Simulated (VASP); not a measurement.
Set up this calculation in VASP 6.6.1, as the native input.

| Property | Result |
| --- | --- |
| Task | single point |
| Functional | LDA |
| Potentials or basis | VASP PAW LDA potentials, release 64 (Sr_sv, S, O) |
| Cutoff | 520 eV |
| k mesh | 8 × 8 × 6 |
| Occupations | gaussian, width 0.05 eV |
| Spin | no spin polarisation |
| Dipole correction | no |
| Further INCAR settings | ALGO = Fast; EDIFF = 1e-06; NBANDS = 24 |

The structure of Sr2SO lies in POSCAR:

```
Sr2SO
1.0
    4.0432370000      0.0000000000      0.0000000000
    0.0000000000      4.0432370000      0.0000000000
    0.0000000000      0.0000000000      5.7180000000
Sr S O
2 1 1
Direct
    0.0000000000      0.0000000000      0.0000000000
    0.5000000000      0.5000000000      0.5000000000
    0.0000000000      0.0000000000      0.5000000000
    0.4693948965      0.4693948965      0.0000000000
```

The cell comes from a database or a generator and needn't be the stable form of this composition.

The cell isn't the ideal one: all O atoms moved +0.175 Å, as atom 4 towards its neighbour atom 1 (Sr) at 2.859 Å.

The input as run:

INCAR

```
PREC = Accurate
ENCUT = 520
EDIFF = 1E-6
ISMEAR = 0
SIGMA = 0.05
LREAL = F
LASPH = T
NELM = 100
ALGO = Fast
ISIF = 2
LWAVE = F
LCHARG = T
GGA = CA
LELF = T
LVHAR = T
NBANDS = 24
```

KPOINTS

```
regular mesh
0
Gamma
  8 8 6
```

Potentials or basis: VASP PAW LDA potentials, release 64 (Sr_sv, S, O).

Run with:

```bash
$ cat potpaw_LDA.64/Sr_sv/POTCAR potpaw_LDA.64/S/POTCAR potpaw_LDA.64/O/POTCAR > POTCAR
$ mpirun -np 1 vasp_std > vasp.out
```

It gave:

| Quantity | Value |
| --- | --- |
| Pressure | -4.4 GPa |
| Largest force | 0.270 eV/Å |
| Band gap on the k mesh | 2.18 eV, direct |

It took 3.7 min on 1 thread of Intel(R) Xeon(R) Platinum 8259CL CPU @ 2.50GHz (Skylake/Cascade Lake), on a shared host, peak memory 0.3 GiB.
